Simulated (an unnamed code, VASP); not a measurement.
**Cross-check of Ba4As2O (I4/mmm) between VASP and the unnamed code**

One calculation is typed for both programs; each brings its own data sets. How far apart do they land? The cell is taken from a series of runs on this material, whose earlier steps may have relaxed, scaled, displaced or heated it; both programs get it as it stands.

Main program and level: unnamed code; plane waves, with VASP 6.6.1 beside it; HSE06.

## 1. The starting structure

Symmetry: I4/mmm, No. 139, tetragonal system. Conventional cell: a = 5.099 Å, b = 5.099 Å, c = 17.091 Å, α = 90.00°, β = 90.00°, γ = 90.00°. Nearest to Ba lie 1 O at 2.99 Å and 5 As at 3.23 to 3.67 Å. Nearest to Ba lie 2 O at 2.55 Å and 4 As at 3.45 Å. Nearest to As lie 9 Ba at 3.23 to 3.67 Å. O has 6 Ba at 2.55 to 2.99 Å nearest. Farther neighbours and most contacts between anions are not listed.

## 2. VASP: single point, HSE06

With cell and atoms fixed, the geometry can't cause a difference; cores, projectors, grids and the points listed under the comparison can.

Lines of VASP's logs that name or quote its potential files are left out.

The run reads the wave functions of an earlier VASP run, which isn't shown here.

Contents of INCAR:

```
SYSTEM = Ba4As2O
PREC = Accurate
ENCUT = 520
EDIFF = 1E-06
NELM = 100
ISMEAR = -1
SIGMA = 0.01
LREAL = .FALSE.
ALGO = Normal
LHFCALC = .TRUE.
AEXX = 0.25
GGA = PE
HFSCREEN = 0.208
LASPH = .TRUE.
NBANDS = 35
PRECFOCK = Fast
LORBIT = 11
LWAVE = .FALSE.
LCHARG = .FALSE.
KPAR = 8
NCORE = 2
ISIF = 2
```

Contents of POSCAR:

```
Ba4As2O
1.0
   -2.5496602002      2.5496602002      8.5453653907
    2.5496602002     -2.5496602002      8.5453653907
    2.5496602002      2.5496602002     -8.5453653907
Ba As O
4 2 1
Direct
    0.6751605446      0.6751605446      0.0000000000
    0.3248394554      0.3248394554      0.0000000000
    0.5000000000      0.0000000000      0.5000000000
    0.0000000000      0.5000000000      0.5000000000
    0.8644222970      0.8644222970      0.0000000000
    0.1355777030      0.1355777030      0.0000000000
    0.5000000000      0.5000000000      0.0000000000
```

Contents of KPOINTS:

```
Automatic mesh
0
Gamma
5 5 5
0 0 0
```

The projector-augmented-wave data sets are Ba_sv, As and O (PBE family, release 64).

The run is started by

```sh
mpirun -np 16 vasp_std
```

Numbers of over 12 decimals in the logs are rounded to 6 here.

Log:

```text
[banner, memory and clock lines left out]
running   16 mpi-ranks, on    1 nodes
 distrk:  each k-point on    2 cores,    8 groups
 distr:  one band on    2 cores,    1 groups

 POSCAR found type information on POSCAR BaAsO
 POSCAR found :  3 types and       7 ions
 LDA part: xc-table for (Slater+PW92), standard interpolation
 found WAVECAR, reading the header
 POSCAR, INCAR and KPOINTS ok, starting setup
 FFT: planning ... GRIDC
 FFT: planning ... GRID_SOFT
 FFT: planning ... GRID
 reading WAVECAR
 the WAVECAR file was read successfully
 initial charge from wavefunction
 entering main loop
       N       E                     dE             d eps       ncg     rms          rms(c)
DAV:   1    -0.366383850853E+02   -0.36638E+02   -0.16045E+00  1277   0.633E+00    0.299E+00
DAV:   2    -0.366528830708E+02   -0.14498E-01   -0.11819E-01  1613   0.140E+00    0.207E+00
DAV:   3    -0.366437214921E+02    0.91616E-02   -0.21387E-02  1503   0.583E-01    0.124E+00
DAV:   4    -0.366424182965E+02    0.13032E-02   -0.67330E-03  1477   0.273E-01    0.732E-01
DAV:   5    -0.366420347116E+02    0.38358E-03   -0.14062E-03  1537   0.132E-01    0.415E-01
DAV:   6    -0.366419083188E+02    0.12639E-03   -0.18401E-04  1506   0.574E-02    0.233E-01
DAV:   7    -0.366418543173E+02    0.54002E-04   -0.43825E-05  1516   0.281E-02    0.126E-01
DAV:   8    -0.366418413264E+02    0.12991E-04   -0.20688E-05  1561   0.178E-02    0.674E-02
DAV:   9    -0.366418381732E+02    0.31532E-05   -0.39605E-06  1239   0.997E-03    0.360E-02
DAV:  10    -0.366418376686E+02    0.50464E-06   -0.13716E-06   749   0.610E-03
   1 F= -.36641838E+02 E0= -.36641838E+02  d E =-.643946E-14
```

Hardware: 16 MPI ranks of AMD EPYC 9R45 (Zen 5), shared host.

Parts of OUTCAR (step 2):

```text
ion  position               nearest neighbor table
   1  0.675  0.675  0.000-   7 2.99   5 3.23   6 3.67   6 3.67   6 3.67   6 3.67   3 3.93   4 3.93
                             4 3.93   3 3.93   2 4.42   2 4.42   2 4.42   2 4.42
   2  0.325  0.325  0.000-   7 2.99   6 3.23   5 3.67   5 3.67   5 3.67   5 3.67   4 3.93   3 3.93
                             4 3.93   3 3.93   1 4.42   1 4.42   1 4.42   1 4.42
   3  0.500  0.000  0.500-   7 2.55   7 2.55   6 3.45   5 3.45   6 3.45   5 3.45   4 3.61   4 3.61
                             4 3.61   4 3.61   1 3.93   1 3.93   2 3.93   2 3.93
   4  0.000  0.500  0.500-   7 2.55   7 2.55   6 3.45   5 3.45   5 3.45   6 3.45   3 3.61   3 3.61
                             3 3.61   3 3.61   1 3.93   2 3.93   2 3.93   1 3.93
   5  0.864  0.864  0.000-   1 3.23   3 3.45   4 3.45   4 3.45   3 3.45   2 3.67   2 3.67   2 3.67
                             2 3.67
   6  0.136  0.136  0.000-   2 3.23   3 3.45   4 3.45   4 3.45   3 3.45   1 3.67   1 3.67   1 3.67
                             1 3.67
   7  0.500  0.500  0.000-   3 2.55   4 2.55   3 2.55   4 2.55   1 2.99   2 2.99

  LATTYP: Found a body centered tetragonal cell.
 ALAT       =     5.0993204004
 C/A-ratio  =     3.3515702955

 Subroutine GETGRP returns: Found 16 space group operations
 (whereof 16 operations were pure point group operations)

The static configuration has the point symmetry D_4h.

 Found     18 irreducible k-points:

   k-points           NKPTS =     18   k-points in BZ     NKDIM =    125   number of bands    NBANDS=     35

   dimension x,y,z NGX =    70 NGY =   70 NGZ =   70
   dimension x,y,z NGXF=   140 NGYF=  140 NGZF=  140

   ENCUT  =  520.0 eV  38.22 Ry    6.18 a.u.  17.25 17.25 17.25*2*pi/ulx,y,z

   NELECT =      56.0000    total number of electrons

 k-points in reciprocal lattice and weights: Automatic mesh
   0.00000000  0.00000000  0.00000000       0.008
   0.20000000  0.00000000 -0.00000000       0.064
   0.40000000  0.00000000 -0.00000000       0.064
   0.20000000  0.20000000 -0.00000000       0.064
   0.40000000  0.20000000 -0.00000000       0.128
  -0.40000000  0.20000000  0.00000000       0.128
  -0.20000000  0.20000000  0.00000000       0.032
   0.40000000  0.40000000 -0.00000000       0.064
  -0.40000000  0.40000000  0.00000000       0.032
[...]
-0.40000000  0.40000000  0.40000000       0.032
  -0.40000000 -0.40000000  0.40000000       0.016

  exchange ACFDT corr.  =         0.00000000  see jH, gK, PRB 81, 115126

 average (electrostatic) potential at core
       1 -33.9507       2 -33.9507       3 -33.0824       4 -33.0824       5 -46.4132
       6 -46.4132       7 -65.2661

 E-fermi :   2.5279

 k-point     1 :       0.0000    0.0000    0.0000
  band No.  band energies     occupation
    ...
     24       1.4005      2.00000
     25       1.4005      2.00000
     26       2.0120      2.00000
     27       2.0982      2.00000
     28       2.0982      2.00000
     29       3.8869      0.00000
     30       4.1031      0.00000
     31       4.3931      0.00000
     32       4.4511      0.00000
     33       4.6416      0.00000
    ...

 k-point     2 :       0.2000    0.0000   -0.0000
  band No.  band energies     occupation
    ...
     24       1.0636      2.00000
     25       1.2583      2.00000
     26       1.2588      2.00000
     27       1.8320      2.00000
     28       1.9961      2.00000
     29       4.1024      0.00000
     30       4.5569      0.00000
     31       4.7016      0.00000
     32       4.7702      0.00000
     33       5.1634      0.00000
    ...

 k-point     3 :       0.4000    0.0000   -0.0000
  band No.  band energies     occupation
    ...
     24       0.7475      2.00000
     25       1.0182      2.00000
     26       1.1878      2.00000
     27       1.5233      2.00000
     28       1.6168      2.00000
     29       4.8333      0.00000
     30       4.8898      0.00000
     31       5.2196      0.00000
     32       5.9058      0.00000
     33       6.0489      0.00000
    ...

  Total        3.5649379      3.5649379      3.0278161      0.0000000      0.0000000      0.0000000
  in kB       25.7043903     25.7043903     21.8315635      0.0000000      0.0000000      0.0000000
  external PRESSURE =      24.4134481 kB  Pullay stress =       0.0000000 kB

  energy-cutoff  :      520.00
  volume of cell :      222.21
      direct lattice vectors                 reciprocal lattice vectors
    -2.549660200  2.549660200  8.545365391     0.000000000  0.196104563  0.058511249
     2.549660200 -2.549660200  8.545365391     0.196104563  0.000000000  0.058511249
     2.549660200  2.549660200 -8.545365391     0.196104563  0.196104563  0.000000000

 POSITION                                       TOTAL-FORCE (eV/Angst)
 -----------------------------------------------------------------------------------
      0.00000      0.00000     11.53899        -0.000000     -0.000000      0.038572
      0.00000      0.00000      5.55174         0.000000      0.000000     -0.038572
      0.00000      2.54966      0.00000         0.000000      0.000000      0.000000
      2.54966      0.00000      0.00000         0.000000      0.000000      0.000000
      0.00000      0.00000     14.77361         0.000000      0.000000     -0.052202
      0.00000      0.00000      2.31712        -0.000000     -0.000000      0.052202
      0.00000      0.00000      8.54537         0.000000      0.000000      0.000000
 -----------------------------------------------------------------------------------
    total drift:                                0.000000      0.000000     -0.000000

  FREE ENERGIE OF THE ION-ELECTRON SYSTEM (eV)
  ---------------------------------------------------
  free  energy   TOTEN  =       -36.6418376686 eV

  energy  without entropy=      -36.6418376686  energy(sigma->0) =      -36.64183767

 total charge
# of ion       s       p       d       tot
------------------------------------------
    1        2.015   5.606   0.245   7.866
    2        2.015   5.606   0.245   7.866
    3        2.026   5.618   0.371   8.015
    4        2.026   5.618   0.371   8.015
    5        1.219   1.588   0.002   2.809
    6        1.219   1.588   0.002   2.809
    7        1.570   3.462   0.000   5.031
--------------------------------------------------
tot         12.089  29.084   1.236  42.409

[... 3 further parts left out ...]
```

Harder data sets than Ba_sv exist (the GW ones), and pressures, volumes and forces can shift noticeably with them.

(Continued in part 2 of 2.)

[Lines on the potential files, build, host, timing and source positions are cut from VASP's logs without a mark.]

[Logs are printed without paths, hosts, clocks, repeated set-up lines and the standing remarks that a program may print on its own settings, such as how far it seeks lower states.]

[Hosts, paths, dates, database ids (printed as entryN), source tags and the programs' standing remarks are cut or masked in the printed files.]

[VASP runs that did not converge can be left out without a line of their own.]
